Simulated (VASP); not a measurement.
Input of a VASP 6.6.1 run:

Contents of INCAR:

```
SYSTEM = ScCo
  ALGO = Normal
  EDIFF = 1E-6
  ENCUT = 520
  GGA = PE
  ISIF = 2
  ISMEAR = -1
  ISPIN = 2
  LASPH = .TRUE.
  LCHARG = .TRUE.
  LELF = .TRUE.
  LMAXMIX = 4
  LORBIT = 11
  LREAL = .FALSE.
  LVHAR = .TRUE.
  LWAVE = .FALSE.
  MAGMOM = 2 0
  NBANDS = 21
  NELM = 150
  PREC = Accurate
  SIGMA = 0.05
```

Contents of KPOINTS:

```
k-points
0
G
  8 8 8
  0 0 0
```

File POSCAR:

```
ScCo
1.0
    3.2066823265      0.0000000000      0.0000000000
    0.0000000000      3.2066823265      0.0000000000
    0.0000000000      0.0000000000      3.2066823265
Co Sc
1 1
Direct
    0.0000000000      0.0000000000      0.0000000000
    0.5000000000      0.5000000000      0.5000000000
```

Potentials or basis: VASP PAW PBE potentials, release 64 (Co, Sc_sv).

The run is started by

```sh
$ cat potpaw_PBE.64/Co/POTCAR potpaw_PBE.64/Sc_sv/POTCAR > POTCAR
$ mpirun -np 1 vasp_std > vasp.out
```

What does it give for the site moments?

Co +0.58; Sc -0.19 μB.

What does it give for the pressure?

-7.5 GPa.

Time and hardware: the PBE single point behind this (2 atoms in its input) took 29 s on one MPI rank of AMD EPYC 9R45 (Zen 5). The host was shared, so the time is rough.
